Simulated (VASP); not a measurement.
# A VASP study of CdGeAs2 (PBEsol): structure first, properties next, part 4 of 6

How well does PBEsol reproduce what experiment finds for CdGeAs2? The cell is relaxed first, and properties follow on it. The start is a computed cell from the Materials Project.

VASP 6.6.1; PBEsol; plane waves and PAW (Cd, Ge_d, As).

Still holding for the runs below: The gap is under twice the smearing width, so the edge states are partly filled and the run can't tell a small gap from a semimetal.

So far, gap on the k-mesh (eV): step 2 (relaxing cell and atoms (PBEsol)) 0.222; step 3 (second relaxation) 0.222; step 6 (total and projected DOS (PBEsol)) 0.136. The relaxed cell has a = 5.949, c = 11.290 Å (conventional setting).

## 7. Zone-centre phonons (PBEsol)

Zone-centre modes test whether the atoms sit at a minimum within this cell. IBRION = 8 takes the force constants from linear response, which needs tightly converged orbitals.

Contents of INCAR:

```
SYSTEM = CdGeAs2
PREC = Accurate
ENCUT = 410
EDIFF = 1E-08
NELM = 100
ISMEAR = 1
SIGMA = 0.2
LREAL = .FALSE.
ALGO = Normal
GGA = PS
NBANDS = 44
LORBIT = 11
LWAVE = .FALSE.
LCHARG = .FALSE.
KPAR = 4
IBRION = 8
ISIF = 2
```

Contents of POSCAR:

```
CdGeAs2
1.0
   -2.9742578741      2.9742578741      5.6449575746
    2.9742578741     -2.9742578741      5.6449575746
    2.9742578741      2.9742578741     -5.6449575746
Cd Ge As
2 2 4
Direct
    0.2500000000      0.7500000000      0.5000000000
    0.5000000000      0.5000000000      0.0000000000
    0.0000000000      0.0000000000      0.0000000000
    0.7500000000      0.2500000000      0.5000000000
    0.8750000000      0.3494556532      0.9744556532
    0.6505443468      0.6250000000      0.5255443468
    0.3750000000      0.9005443468      0.0255443468
    0.0994556532      0.1250000000      0.4744556532
```

Contents of KPOINTS:

```
Automatic mesh
0
Gamma
7 7 7
0 0 0
```

Potentials, in the order of the species: Cd, Ge_d and As (PBE family, release 64).

The run is started by

```bash
mpirun -np 4 vasp_std
```

Output:

```text
[... set-up lines as in an earlier step ...]
 entering main loop
       N       E                     dE             d eps       ncg     rms          rms(c)
DAV:   1     0.639655407232E+03    0.63966E+03   -0.29155E+04  4456   0.234E+03
DAV:   2     0.667232534194E+02   -0.57293E+03   -0.55574E+03  3544   0.746E+02
DAV:   3    -0.285634702528E+02   -0.95287E+02   -0.93759E+02  3996   0.170E+02
DAV:   4    -0.340111345271E+02   -0.54477E+01   -0.54259E+01  4156   0.474E+01
DAV:   5    -0.341304655430E+02   -0.11933E+00   -0.11925E+00  4124   0.710E+00    0.869E+00
DAV:   6    -0.332349842960E+02    0.89548E+00   -0.19799E+00  4080   0.119E+01    0.673E+00
DAV:   7    -0.331361715804E+02    0.98813E-01   -0.79671E-01  4180   0.374E+00    0.282E+00
DAV:   8    -0.331266681658E+02    0.95034E-02   -0.10471E-01  3976   0.265E+00    0.548E-01
DAV:   9    -0.331254395265E+02    0.12286E-02   -0.16776E-02  4180   0.129E+00    0.118E-01
DAV:  10    -0.331251951876E+02    0.24434E-03   -0.18612E-03  3904   0.364E-01    0.464E-02
DAV:  11    -0.331252949760E+02   -0.99788E-04   -0.75358E-04  4228   0.152E-01    0.368E-02
DAV:  12    -0.331252650327E+02    0.29943E-04   -0.18278E-04  3800   0.103E-01    0.151E-02
DAV:  13    -0.331252695901E+02   -0.45574E-05   -0.10282E-05  3880   0.225E-02    0.843E-03
DAV:  14    -0.331252676561E+02    0.19340E-05   -0.73611E-06  4160   0.215E-02    0.894E-04
DAV:  15    -0.331252676750E+02   -0.18885E-07   -0.12689E-06  3632   0.501E-03    0.123E-03
DAV:  16    -0.331252677008E+02   -0.25779E-07   -0.29007E-08  3496   0.147E-03    0.559E-04
DAV:  17    -0.331252676788E+02    0.21968E-07   -0.25200E-08  2776   0.137E-03    0.425E-04
DAV:  18    -0.331252676969E+02   -0.18053E-07   -0.71726E-09  2140   0.461E-04    0.911E-05
DAV:  19    -0.331252677002E+02   -0.32906E-08   -0.12523E-09  2128   0.256E-04
   1 F= -.33125268E+02 E0= -.33126232E+02  d E =0.289268E-02
 Linear response reoptimize wavefunctions to high precision
DAV:   1    -0.331252676992E+02    0.98589E-09   -0.23213E-10  2104   0.110E-04
DAV:   2    -0.331252676992E+02    0.12733E-10   -0.64157E-11  2084   0.575E-05
 Linear response DOF=           7
 Linear response progress:
  Degree of freedom:   1/  7
       N       E                     dE             d eps       ncg     rms          rms(c)
RMM:   1    -0.435573302454E+00   -0.43557E+00   -0.22926E-01 28124   0.179E+00
RMM:   2    -0.434482878931E+00    0.10904E-02   -0.46605E-03 27269   0.271E-01    0.962E-02
RMM:   3    -0.434198608788E+00    0.28427E-03   -0.67757E-05 29712   0.312E-02    0.573E-02
RMM:   4    -0.433862806519E+00    0.33580E-03   -0.39644E-05 29605   0.211E-02    0.780E-03
RMM:   5    -0.433859971254E+00    0.28353E-05   -0.98639E-07 28649   0.348E-03    0.213E-03
RMM:   6    -0.433871969321E+00   -0.11998E-04   -0.31910E-07 30508   0.202E-03    0.479E-04
RMM:   7    -0.433874153661E+00   -0.21843E-05   -0.11619E-08 30437   0.442E-04    0.160E-04
RMM:   8    -0.433875511438E+00   -0.13578E-05   -0.72838E-09 30529   0.156E-04    0.594E-05
RMM:   9    -0.433875341746E+00    0.16969E-06   -0.46949E-09 29103   0.979E-05    0.221E-05
RMM:  10    -0.433875382232E+00   -0.40486E-07    0.26473E-09 31053   0.520E-05    0.442E-06
RMM:  11    -0.433875330172E+00    0.52060E-07   -0.45925E-09 31486   0.377E-05    0.237E-06
RMM:  12    -0.433875353933E+00   -0.23761E-07   -0.10909E-08 28608   0.343E-05    0.666E-07
RMM:  13    -0.433875358525E+00   -0.45912E-08   -0.55104E-09 26470   0.331E-05    0.263E-07
 first order change of Fermi-energy  -0.52738E-05
 force on displaced ion       1 direction 1 :  -5.983   0.000  -0.000
 Linear response progress:
  Degree of freedom:   2/  7
       N       E                     dE             d eps       ncg     rms          rms(c)
RMM:   1    -0.435921516078E+00   -0.43592E+00   -0.23132E-01 16271   0.178E+00
RMM:   2    -0.435053621598E+00    0.86789E-03   -0.43187E-03 15859   0.265E-01    0.890E-02
RMM:   3    -0.434769554459E+00    0.28407E-03   -0.83048E-05 17293   0.338E-02    0.529E-02
RMM:   4    -0.434453348298E+00    0.31621E-03   -0.41938E-05 17265   0.224E-02    0.103E-02
RMM:   5    -0.434425780535E+00    0.27568E-04   -0.14097E-06 16584   0.430E-03    0.200E-03
RMM:   6    -0.434431714844E+00   -0.59343E-05   -0.23321E-07 17707   0.181E-03    0.548E-04
RMM:   7    -0.434434243233E+00   -0.25284E-05   -0.10356E-08 17273   0.533E-04    0.169E-04
RMM:   8    -0.434435145688E+00   -0.90245E-06   -0.18593E-08 17371   0.176E-04    0.449E-05
RMM:   9    -0.434435186115E+00   -0.40426E-07   -0.88087E-09 17036   0.934E-05    0.204E-05
RMM:  10    -0.434435212637E+00   -0.26523E-07   -0.54037E-09 18064   0.536E-05    0.404E-06
RMM:  11    -0.434435193108E+00    0.19529E-07   -0.12641E-09 18191   0.384E-05    0.158E-06
RMM:  12    -0.434435204344E+00   -0.11236E-07   -0.18861E-08 17466   0.356E-05    0.541E-07
RMM:  13    -0.434435205663E+00   -0.13187E-08   -0.27801E-08 15478   0.348E-05    0.214E-07
 first order change of Fermi-energy   0.24702E-04
 force on displaced ion       1 direction 3 :  -0.000  -0.000  -5.389
 Linear response progress:
  Degree of freedom:   3/  7
       N       E                     dE             d eps       ncg     rms          rms(c)
RMM:   1    -0.191638439359E+00   -0.19164E+00    0.76064E+00 16856   0.406E+01
RMM:   2    -0.198713333470E+00   -0.70749E-02   -0.14896E-02 28688   0.527E-01    0.693E-02
RMM:   3    -0.198693713269E+00    0.19620E-04   -0.76349E-04 29642   0.139E-01    0.425E-02
RMM:   4    -0.198521857577E+00    0.17186E-03   -0.83419E-05 30398   0.508E-02    0.612E-03
RMM:   5    -0.198518077145E+00    0.37804E-05   -0.90266E-06 31154   0.160E-02    0.236E-03
RMM:   6    -0.198526180096E+00   -0.81030E-05   -0.10217E-06 31585   0.510E-03    0.894E-04
RMM:   7    -0.198533706681E+00   -0.75266E-05   -0.30044E-07 32050   0.193E-03    0.274E-04
RMM:   8    -0.198533117094E+00    0.58959E-06   -0.10805E-07 30672   0.883E-04    0.111E-04
RMM:   9    -0.198533685655E+00   -0.56856E-06   -0.11034E-07 32458   0.376E-04    0.425E-05
RMM:  10    -0.198533785447E+00   -0.99792E-07   -0.96947E-08 32576   0.199E-04    0.152E-05
RMM:  11    -0.198533865770E+00   -0.80322E-07   -0.80179E-08 34032   0.116E-04    0.686E-06
RMM:  12    -0.198533917373E+00   -0.51603E-07   -0.51319E-08 33699   0.799E-05    0.298E-06
RMM:  13    -0.198533953362E+00   -0.35989E-07   -0.11682E-07 34495   0.618E-05    0.154E-06
RMM:  14    -0.198533968682E+00   -0.15320E-07   -0.50883E-08 34374   0.525E-05    0.352E-07
RMM:  15    -0.198533968101E+00    0.58145E-09   -0.55559E-08 32701   0.472E-05    0.515E-07
 first order change of Fermi-energy   0.35261E-05
 force on displaced ion       3 direction 1 : -10.306   0.000   0.001
 Linear response progress:
  Degree of freedom:   4/  7
       N       E                     dE             d eps       ncg     rms          rms(c)
RMM:   1    -0.192190614664E+00   -0.19219E+00    0.75637E+00  9800   0.403E+01
RMM:   2    -0.199102335813E+00   -0.69117E-02   -0.14787E-02 16745   0.526E-01    0.682E-02
RMM:   3    -0.199041316696E+00    0.61019E-04   -0.79270E-04 17233   0.141E-01    0.422E-02
RMM:   4    -0.198857953600E+00    0.18336E-03   -0.11152E-04 17689   0.559E-02    0.879E-03
RMM:   5    -0.198845869727E+00    0.12084E-04   -0.14407E-05 18019   0.179E-02    0.283E-03
RMM:   6    -0.198853548140E+00   -0.76784E-05   -0.32709E-06 18201   0.606E-03    0.102E-03
RMM:   7    -0.198862919079E+00   -0.93709E-05   -0.62557E-07 18419   0.223E-03    0.317E-04
RMM:   8    -0.198862937546E+00   -0.18466E-07   -0.74761E-07 18027   0.106E-03    0.127E-04
RMM:   9    -0.198863642905E+00   -0.70536E-06   -0.46552E-07 18625   0.465E-04    0.459E-05
RMM:  10    -0.198863771577E+00   -0.12867E-06   -0.21694E-07 19256   0.249E-04    0.190E-05
RMM:  11    -0.198863857239E+00   -0.85662E-07   -0.73129E-08 19908   0.146E-04    0.840E-06
RMM:  12    -0.198863943000E+00   -0.85762E-07   -0.11088E-07 19458   0.977E-05    0.370E-06
RMM:  13    -0.198863963984E+00   -0.20984E-07   -0.26358E-08 20262   0.726E-05    0.232E-06
RMM:  14    -0.198863997973E+00   -0.33988E-07   -0.10654E-07 19881   0.594E-05    0.694E-07
RMM:  15    -0.198863995939E+00    0.20340E-08   -0.20857E-08 19363   0.518E-05    0.758E-07
 first order change of Fermi-energy   0.22304E-04
 force on displaced ion       3 direction 3 :  -0.000   0.000 -10.324
 Linear response progress:
  Degree of freedom:   5/  7
       N       E                     dE             d eps       ncg     rms          rms(c)
RMM:   1    -0.495083818721E-01   -0.49508E-01    0.75595E-02 19346   0.772E-01
RMM:   2    -0.485761982852E-01    0.93218E-03   -0.25203E-03 15904   0.200E-01    0.100E-01
RMM:   3    -0.485780429972E-01   -0.18447E-05   -0.15248E-04 16802   0.553E-02    0.574E-02
RMM:   4    -0.486398020174E-01   -0.61759E-04   -0.51160E-05 17644   0.309E-02    0.134E-02
RMM:   5    -0.486449967404E-01   -0.51947E-05   -0.27554E-06 17608   0.643E-03    0.291E-03
RMM:   6    -0.486431143827E-01    0.18824E-05   -0.15024E-07 16855   0.220E-03    0.781E-04
RMM:   7    -0.486429034756E-01    0.21091E-06   -0.33838E-09 17794   0.668E-04    0.231E-04
RMM:   8    -0.486431716606E-01   -0.26818E-06    0.13863E-08 17123   0.243E-04    0.691E-05
RMM:   9    -0.486431352812E-01    0.36379E-07    0.40587E-08 17741   0.102E-04    0.222E-05
RMM:  10    -0.486431109147E-01    0.24367E-07    0.30163E-08 18110   0.525E-05    0.584E-06
RMM:  11    -0.486431154725E-01   -0.45579E-08   -0.27690E-08 18383   0.345E-05    0.239E-06
 first order change of Fermi-energy   0.36886E+00
 force on displaced ion       5 direction 1 :  -9.646   0.000   0.000
 Linear response progress:
  Degree of freedom:   6/  7
       N       E                     dE             d eps       ncg     rms          rms(c)
RMM:   1    -0.502735698507E-01   -0.50274E-01    0.76456E-02 33967   0.104E+00
RMM:   2    -0.489775987455E-01    0.12960E-02   -0.49065E-03 27211   0.436E-01    0.987E-02
RMM:   3    -0.486524392346E-01    0.32516E-03    0.21142E-03 28760   0.171E-01    0.580E-02
RMM:   4    -0.489411974358E-01   -0.28876E-03    0.25358E-04 28700   0.595E-02    0.146E-02
RMM:   5    -0.489916523234E-01   -0.50455E-04    0.80958E-06 30002   0.196E-02    0.314E-03
RMM:   6    -0.489907370518E-01    0.91527E-06   -0.38662E-07 28817   0.632E-03    0.106E-03
RMM:   7    -0.489909575079E-01   -0.22046E-06   -0.26365E-08 30316   0.209E-03    0.434E-04
RMM:   8    -0.489913578402E-01   -0.40033E-06    0.51516E-08 29391   0.690E-04    0.633E-05
RMM:   9    -0.489913516757E-01    0.61644E-08    0.57813E-08 30367   0.235E-04    0.444E-05
 first order change of Fermi-energy   0.32670E-05
 force on displaced ion       5 direction 2 :   0.000  -9.525   1.157
 Linear response progress:
  Degree of freedom:   7/  7
       N       E                     dE             d eps       ncg     rms          rms(c)
RMM:   1    -0.507248724290E-01   -0.50725E-01    0.71513E-02 34020   0.101E+00
RMM:   2    -0.493424491172E-01    0.13824E-02   -0.46637E-03 27301   0.420E-01    0.930E-02
RMM:   3    -0.492194087561E-01    0.12304E-03    0.47483E-04 28651   0.160E-01    0.563E-02
RMM:   4    -0.493785362100E-01   -0.15913E-03   -0.13758E-04 28950   0.780E-02    0.148E-02
RMM:   5    -0.494058968887E-01   -0.27361E-04   -0.11617E-04 28926   0.227E-02    0.499E-03
RMM:   6    -0.493977962189E-01    0.81007E-05   -0.91362E-05 29883   0.876E-03    0.123E-03
RMM:   7    -0.493944340832E-01    0.33621E-05   -0.46853E-05 30028   0.262E-03    0.411E-04
RMM:   8    -0.493917741200E-01    0.26600E-05   -0.17562E-05 29855   0.103E-03    0.101E-04
RMM:   9    -0.493911492329E-01    0.62489E-06   -0.11608E-05 29483   0.385E-04    0.337E-05
RMM:  10    -0.493905895714E-01    0.55966E-06   -0.60900E-06 30099   0.210E-04    0.111E-05
RMM:  11    -0.493902592804E-01    0.33029E-06   -0.27919E-06 30316   0.109E-04    0.424E-06
RMM:  12    -0.493901080998E-01    0.15118E-06   -0.12215E-06 29916   0.628E-05    0.167E-06
RMM:  13    -0.493900570421E-01    0.51058E-07   -0.65643E-07 28028   0.449E-05    0.628E-07
RMM:  14    -0.493900303670E-01    0.26675E-07   -0.36979E-07 25936   0.379E-05    0.357E-07
RMM:  15    -0.493900131668E-01    0.17200E-07   -0.19144E-07 25964   0.342E-05    0.166E-07
RMM:  16    -0.493900019444E-01    0.11222E-07   -0.93292E-08 25967   0.323E-05    0.892E-08
 first order change of Fermi-energy  -0.27142E-04
 force on displaced ion       5 direction 3 :   0.000   1.159  -8.820
 Linear response finished
```

Elapsed: 37 min, on 4 MPI ranks of AMD EPYC 9R45, shared host; peak memory 8.2 GiB; 2.3 h of CPU time.

(Part 4 of 6 ends here.)

[Lines on the potential files, build, host, timing and source positions are cut from VASP's logs without a mark.]

[Logs are printed without paths, hosts, clocks, repeated set-up lines and the standing remarks that a program may print on its own settings, such as how far it seeks lower states.]

[Hosts, paths, dates, database ids (printed as entryN), source tags and the programs' standing remarks are cut or masked in the printed files.]

[A measured line is paired with the nearest computed mode of its activity, which favours agreement.]

[In band tables of VASP the shares of atoms and orbitals are scaled to a sum of 1 inside the atoms' spheres.]
